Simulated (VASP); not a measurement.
# HfAuC2 (R-3m) in VASP: single point with PBEsol

Aim: the single point of HfAuC2 with PBEsol.

All numbers are computed with VASP 6.6.1; they aren't measurements. Logs are shortened: lines on timing, memory, paths and dates and some standing lists are left out, and cuts for length are marked.

## (1) The cell of the first run

Symmetry: R-3m, No. 166, trigonal system. The conventional cell has a = 3.166 Å, b = 3.166 Å, c = 15.587 Å, α = 90.00°, β = 90.00°, γ = 120.00°. Within 3.0 Å of Hf (site symmetry -3m) lie 6 C at 2.28 Å. Au (site symmetry -3m) has 6 C at 2.20 Å within 2.9 Å. C (site symmetry 3m) has 3 Au at 2.20 Å and 3 Hf at 2.28 Å within 2.9 Å.

## (2) Single point, PBEsol (W replaced by Au, lengths x 0.968, strained)

The input, INCAR:

```
SYSTEM = HfAuC2
PREC     = Accurate       ! precision mode
ENCUT    = 520            ! plane-wave cutoff, eV
EDIFF    = 1E-7           ! SCF threshold, eV
ISMEAR   = 0              ! smearing method
SIGMA    = 0.1            ! smearing width, eV
LREAL    = .FALSE.        ! projectors in reciprocal space
LASPH    = .TRUE.         ! aspherical terms in the spheres
NELM     = 100            ! most SCF steps
ALGO     = Normal         ! electronic algorithm
ISIF     = 2              ! what is computed and relaxed
LWAVE    = .FALSE.        ! write WAVECAR
LCHARG   = .TRUE.         ! write CHGCAR
GGA      = PS             ! functional
LELF     = .TRUE.         ! ELF
LVHAR    = .TRUE.       
NBANDS   = 22             ! bands
```

The input, KPOINTS:

```
regular mesh
0
G
  6 6 6
  0 0 0
```

The input, POSCAR:

```
HfAuC2
1.0
    1.5827547935      0.9138039061      5.1955943023
   -1.5827547935      0.9138039061      5.1955943023
    0.0000000000     -1.8276078122      5.1955943023
Hf Au C
1 1 2
Direct
    0.0000000000      0.0000000000      0.0000000000
    0.5000000000      0.5000000000      0.5000000000
    0.2457520000      0.2457520000      0.2457520000
    0.7542480000      0.7542480000      0.7542480000
```

Potentials or basis: VASP PAW PBE potentials, release 64 (Hf_pv, Au, C).

Started as:

```sh
> cat potpaw_PBE.64/Hf_pv/POTCAR potpaw_PBE.64/Au/POTCAR potpaw_PBE.64/C/POTCAR > POTCAR
> mpirun -np 1 vasp_std > vasp.out
```

OUTCAR:

```text
SYSTEM = HfAuC2
   PREC = Accurate
   ENCUT = 520
   EDIFF = 1E-7
   ISMEAR = 0
   LREAL = .FALSE.
   LASPH = .TRUE.
   NELM = 100
   ISIF = 2
   GGA = PS

 ion  position               nearest neighbor table
   1  0.000  0.000  0.000-   4 2.28   4 2.28   3 2.28   3 2.28   4 2.28   3 2.28   2 3.18   2 3.18
                             2 3.18   2 3.18   2 3.18   2 3.18
   2  0.500  0.500  0.500-   3 2.20   3 2.20   4 2.20   4 2.20   3 2.20   4 2.20   1 3.18   1 3.18
                             1 3.18   1 3.18   1 3.18   1 3.18
   3  0.246  0.246  0.246-   2 2.20   2 2.20   2 2.20   1 2.28   1 2.28   1 2.28
   4  0.754  0.754  0.754-   2 2.20   2 2.20   2 2.20   1 2.28   1 2.28   1 2.28

  LATTYP: Found a trigonal (rhomboedric) cell.
 ALAT       =     5.5076628863
 COS(alpha) =     0.8348332700

  Lattice vectors:

 A1 = (   1.5827547935,   0.9138039061,   5.1955943023)
 A2 = (  -1.5827547935,   0.9138039061,   5.1955943023)
 A3 = (   0.0000000000,  -1.8276078122,   5.1955943023)

Analysis of symmetry for initial positions (statically):
=====================================================================
 Subroutine PRICEL returns:
 Original cell was already a primitive cell.

 Routine SETGRP: Setting up the symmetry group for a
 trigonal (rhombohedral) supercell.

 Subroutine GETGRP returns: Found 12 space group operations
 (whereof 12 operations were pure point group operations)
 out of a pool of 12 trial point group operations.

The static configuration has the point symmetry D_3d.

Analysis of symmetry for dynamics (positions and initial velocities):
=====================================================================
 Subroutine PRICEL returns:
 Original cell was already a primitive cell.

 Routine SETGRP: Setting up the symmetry group for a
 trigonal (rhombohedral) supercell.

 Subroutine GETGRP returns: Found 12 space group operations
 (whereof 12 operations were pure point group operations)
 out of a pool of 12 trial point group operations.

The dynamic configuration has the point symmetry D_3d.

 Subroutine INISYM returns: Found 12 space group operations
 (whereof 12 operations are pure point group operations),
 and found     1 'primitive' translations

----------------------------------------------------------------------------------------

                                     Primitive cell

  volume of cell :      45.0872

  direct lattice vectors                    reciprocal lattice vectors
     1.582754793  0.913803906  5.195594302     0.315904903  0.182387781  0.064156921
    -1.582754793  0.913803906  5.195594302    -0.315904903  0.182387781  0.064156921
     0.000000000 -1.827607812  5.195594302     0.000000000 -0.364775562  0.064156921

  length of vectors
     5.507662886  5.507662886  5.507662886     0.370374569  0.370374569  0.370374569

  position of ions in fractional coordinates (direct lattice)
     0.000000000  0.000000000  0.000000000
     0.500000000  0.500000000  0.500000000
     0.245752000  0.245752000  0.245752000
     0.754248000  0.754248000  0.754248000

  ion indices of the primitive-cell ions
   primitive index   ion index
                 1           1
                 2           2
                 3           3
                 4           4

----------------------------------------------------------------------------------------

 KPOINTS: regular mesh

Automatic generation of k-mesh.
 Grid dimensions read from file:
 generate k-points for:    6    6    6

 Generating k-lattice:

  Cartesian coordinates                     Fractional coordinates (reciprocal lattice)
     0.052650817  0.030397963  0.010692820     0.166666667  0.000000000  0.000000000
    -0.052650817  0.030397963  0.010692820     0.000000000  0.166666667  0.000000000
     0.000000000 -0.060795927  0.010692820     0.000000000  0.000000000  0.166666667

  Length of vectors
     0.061729095  0.061729095  0.061729095

  Shift w.r.t. Gamma in fractional coordinates (k-lattice)
     0.000000000  0.000000000  0.000000000

 Subroutine IBZKPT returns following result:
 ===========================================

 Found     32 irreducible k-points:

 Following reciprocal coordinates:
            Coordinates               Weight
  0.000000  0.000000  0.000000      1.000000
  0.166667  0.000000  0.000000      6.000000
  0.333333  0.000000  0.000000      6.000000
  0.500000  0.000000  0.000000      3.000000
  0.166667  0.166667  0.000000      6.000000
  0.333333  0.166667  0.000000     12.000000
[... 16 lines left out ...]
  0.500000  0.500000  0.166667      6.000000
 -0.333333  0.500000  0.166667     12.000000
 [... further k-points ...]
   k-points           NKPTS =     32   k-points in BZ     NKDIM =     32   number of bands    NBANDS=     22
   number of dos      NEDOS =    301   number of ions     NIONS =      4
   total plane-waves  NPLWV =  74088
   dimension x,y,z NGX =    42 NGY =   42 NGZ =   42
   dimension x,y,z NGXF=    84 NGYF=   84 NGZF=   84
   ions per type =               1   1   2
   NGX,Y,Z   is equivalent  to a cutoff of  12.68, 12.68, 12.68 a.u.
   NGXF,Y,Z  is equivalent  to a cutoff of  25.35, 25.35, 25.35 a.u.
 SYSTEM =  HfAuC2
   PREC   = accura    normal or accurate (medium, high low for compatibility)
   ISTART =      0    job   : 0-new  1-cont  2-samecut
   ICHARG =      2    charge: 1-file 2-atom 10-const
   ISPIN  =      1    spin polarized calculation?
   LNONCOLLINEAR =      F non collinear calculations
   LSORBIT =      F    spin-orbit coupling
   LASPH  =      T    aspherical Exc in radial PAW
   ENCUT  =  520.0 eV  38.22 Ry    6.18 a.u.  10.24 10.24 10.24*2*pi/ulx,y,z
   NELM   =    100;   NELMIN=  2; NELMDL= -5     # of ELM steps
   EDIFF  = 0.1E-06   stopping-criterion for ELM
   LREAL  =      F    real-space projection
   EDIFFG = 0.1E-05   stopping-criterion for IOM
   NSW    =      0    number of steps for IOM
   IBRION =     -1    ionic relax: 0-MD 1-quasi-New 2-CG
   NFREE  =      0    steps in history (QN), initial steepest desc. (CG)
   ISIF   =      2    stress and relaxation
   ISYM   =      2    0-nonsym 1-usesym 2-fastsym
   POTIM  = 0.5000    time-step for ionic-motion
   TEBEG  =    0.0;   TEEND  =   0.0 temperature during run
   PSTRESS=    0.0 pullay stress
   NELECT =      29.0000    total number of electrons
   NUPDOWN=      -1.0000    fix difference up-down
   EMIN   =  10.00;   EMAX   =-10.00  energy-range for DOS
   EFERMI =   0.00;   METHOD = LEGACY
   ISMEAR =     0;   SIGMA  =   0.10  broadening in eV -4-tet -1-fermi 0-gaus
   EFERMI_NEDOS =   21; number of points for ismear=-14 and -15
   IALGO  =     38    algorithm
   IMIX   =      4    mixing-type and parameters
     AMIX     =   0.40;   BMIX     =  1.00
     AMIX_MAG =   1.60;   BMIX_MAG =  1.00
  volume/ion in A,a.u.               =      11.27        76.07
  Fermi-wavevector in a.u.,A,eV,Ry     =   1.413155  2.670476 27.170929  1.997007
  Thomas-Fermi vector in A             =   2.534830
   LORBIT       =      0    0 simple, 1 ext, 2 COOP (PROOUT), +10 PAW based schemes
   GGA     = PS    functional components
   LHFCALC =     F    Hartree Fock is set to
   AEXX    =    0.0000 exact exchange contribution
   IVDW    =     0    specifies the selected vdW correction
   LEPSILON=     F    determine dielectric tensor
   LRPA    =     F    only Hartree local field effects (RPA)
 non-spin polarized calculation
 Gauss-broadening in eV      SIGMA  =   0.10
  energy-cutoff  :      520.00
  volume of cell :       45.09
 maximum number of plane-waves:      1230
 NGX is ok and might be reduce to    42
   NGX = 21   NGY = 21   NGZ = 21

 number of electron      29.0000000 magnetization

 Free energy of the ion-electron system (eV)
  ---------------------------------------------------
  ext. energy  EPLUGINS =         0.00000000
  ---------------------------------------------------
  free energy    TOTEN  =       -30.85910056 eV

  energy without entropy =      -30.84637118  energy(sigma->0) =      -30.85273587

 E-fermi :   9.6640     XC(G=0): -13.0836

 val. band max:        9.6488492859   @ k =  -0.1667   0.3333   0.1667
 cond. band min:       9.6799927846   @ k =  -0.3333   0.3333   0.3333
 fundamental gap:      0.0311434986
 Fermi energy:         9.6639634101

 k-point     1 :       0.0000    0.0000    0.0000
  band No.  band energies     occupation
      1     -21.6181      2.00000
      2     -21.0799      2.00000
      3     -21.0799      2.00000
      4      -5.5994      2.00000
      5      -1.1219      2.00000
      6       0.1311      2.00000
[... 14 lines left out ...]
     21      15.5141      0.00000
     22      17.4542      0.00000

 k-point     2 :       0.1667    0.0000    0.0000
  band No.  band energies     occupation
      1     -21.5823      2.00000
      2     -21.2746      2.00000
      3     -21.1225      2.00000
      4      -4.9817      2.00000
      5      -1.7234      2.00000
      6       0.7262      2.00000
[... 14 lines left out ...]
     21      16.6494      0.00000
     22      16.9128      0.00000

 k-point     3 :       0.3333    0.0000    0.0000
  band No.  band energies     occupation
      1     -21.6442      2.00000
      2     -21.5089      2.00000
      3     -21.2064      2.00000
      4      -3.5410      2.00000
      5      -2.3227      2.00000
      6       1.4202      2.00000
[... 14 lines left out ...]
     21      16.2427      0.00000
     22      18.3250      0.00000

 k-point     4 :       0.5000    0.0000    0.0000
  band No.  band energies     occupation
      1     -21.8193      2.00000
      2     -21.4722      2.00000
      3     -21.2477      2.00000
      4      -2.8017      2.00000
      5      -2.3265      2.00000
      6       0.9192      2.00000
[... 14 lines left out ...]
     21      16.9279      0.00000
     22      17.5012      0.00000

 k-point     5 :       0.1667    0.1667    0.0000
  band No.  band energies     occupation
      1     -21.5829      2.00000
      2     -21.2745      2.00000
      3     -21.1224      2.00000
      4      -4.9199      2.00000
      5      -1.9375      2.00000
      6       0.9208      2.00000
[... 14 lines left out ...]
     21      15.9284      0.00000
     22      16.8110      0.00000

 k-point     6 :       0.3333    0.1667    0.0000
  band No.  band energies     occupation
      1     -21.5284      2.00000
      2     -21.5174      2.00000
      3     -21.2232      2.00000
      4      -3.8306      2.00000
      5      -2.3907      2.00000
      6       1.4601      2.00000
[... 14 lines left out ...]
     21      16.9857      0.00000
     22      18.5198      0.00000

 k-point     7 :       0.5000    0.1667    0.0000
  band No.  band energies     occupation
      1     -21.7262      2.00000
      2     -21.4721      2.00000
      3     -21.3483      2.00000
      4      -2.7675      2.00000
      5      -2.3319      2.00000
      6       1.3190      2.00000
[... 324 lines left out ...]
      6       1.3205      2.00000
[... 14 lines left out ...]
     21      16.7575      0.00000
     22      18.2362      0.00000

 k-point    21 :      -0.3333    0.3333    0.1667
  band No.  band energies     occupation
      1     -21.7252      2.00000
      2     -21.4718      2.00000
      3     -21.3484      2.00000
      4      -2.9413      2.00000
      5      -2.1428      2.00000
      6       0.9839      2.00000
[... 14 lines left out ...]
     21      17.3584      0.00000
     22      17.8706      0.00000

 k-point    22 :      -0.1667    0.3333    0.1667
  band No.  band energies     occupation
      1     -21.7257      2.00000
      2     -21.4709      2.00000
      3     -21.3482      2.00000
      4      -2.8731      2.00000
      5      -2.2711      2.00000
      6       0.8467      2.00000
[... 14 lines left out ...]
     21      17.2502      0.00000
     22      18.4926      0.00000

 k-point    23 :       0.5000    0.5000    0.1667
  band No.  band energies     occupation
      1     -21.6423      2.00000
      2     -21.5094      2.00000
      3     -21.2060      2.00000
      4      -3.3660      2.00000
      5      -2.5696      2.00000
      6       1.1158      2.00000
[... 14 lines left out ...]
     21      17.1290      0.00000
     22      17.5401      0.00000

 k-point    24 :      -0.3333    0.5000    0.1667
  band No.  band energies     occupation
      1     -21.7244      2.00000
      2     -21.4711      2.00000
      3     -21.3484      2.00000
      4      -3.0350      2.00000
      5      -2.0645      2.00000
      6       0.7536      2.00000
[... 14 lines left out ...]
     21      16.6703      0.00000
     22      17.6900      0.00000

 [... further k-points ...]
[... 5 lines left out ...]
  --------------------------------------------------------------------------------------
  -------------------------------------------------------------------------------------
  Total        7.4767789      7.4767789     -2.0045918      0.0000000     -0.0000000      0.0000000
  in kB      265.6880322    265.6880322    -71.2333542      0.0000000     -0.0000000      0.0000000
  external PRESSURE =     153.3809034 kB  Pullay stress =       0.0000000 kB

 VOLUME and BASIS-vectors are now :
 -----------------------------------------------------------------------------
  energy-cutoff  :      520.00
  volume of cell :       45.09
      direct lattice vectors                 reciprocal lattice vectors
     1.582754793  0.913803906  5.195594302     0.315904903  0.182387781  0.064156921
    -1.582754793  0.913803906  5.195594302    -0.315904903  0.182387781  0.064156921
     0.000000000 -1.827607812  5.195594302     0.000000000 -0.364775562  0.064156921

 POSITION                                       TOTAL-FORCE (eV/Angst)
 -----------------------------------------------------------------------------------
      0.00000      0.00000      0.00000        -0.000000      0.000000     -0.000000
      0.00000      0.00000      7.79339         0.000000      0.000000     -0.000000
      0.00000      0.00000      3.83048        -0.000000     -0.000000      1.349393
      0.00000      0.00000     11.75630        -0.000000      0.000000     -1.349393
 -----------------------------------------------------------------------------------
    total drift:                                0.000000      0.000000     -0.000000

  FREE ENERGIE OF THE ION-ELECTRON SYSTEM (eV)
  ---------------------------------------------------
  free  energy   TOTEN  =       -30.8591005622 eV

  energy  without entropy=      -30.8463711795  energy(sigma->0) =      -30.85273587
```

Run time: 96 s. Hardware: 1 thread of Intel Xeon Platinum 8259CL at 2.50GHz (Skylake/Cascade Lake), shared host; peak memory 0.27 GiB.

What came out:

```yaml
Free_energy: -30.8591 eV
Pressure: 15.3 GPa
Largest_force: 1.349 eV/Å
Band_gap_on_the_k_mesh: zero (an odd number of electrons rules out a gap without spin polarisation)
```

Forces on the atoms (eV/Å):
```
Hf   0.000  0.000  0.000
Au   0.000  0.000  0.000
C    0.000  0.000  1.349
C    0.000  0.000 -1.349
```

Caveat: the k points lie up to 0.39 Å⁻¹ apart, too coarse for converged energies and pressures of a metal; the cell differs from its parent crystal (W replaced by Au, lengths x 0.968, strained); the PAW data sets were made with another functional, which shifts forces and pressure a little; spin-orbit coupling is left out, which moves the levels of the heavy elements.
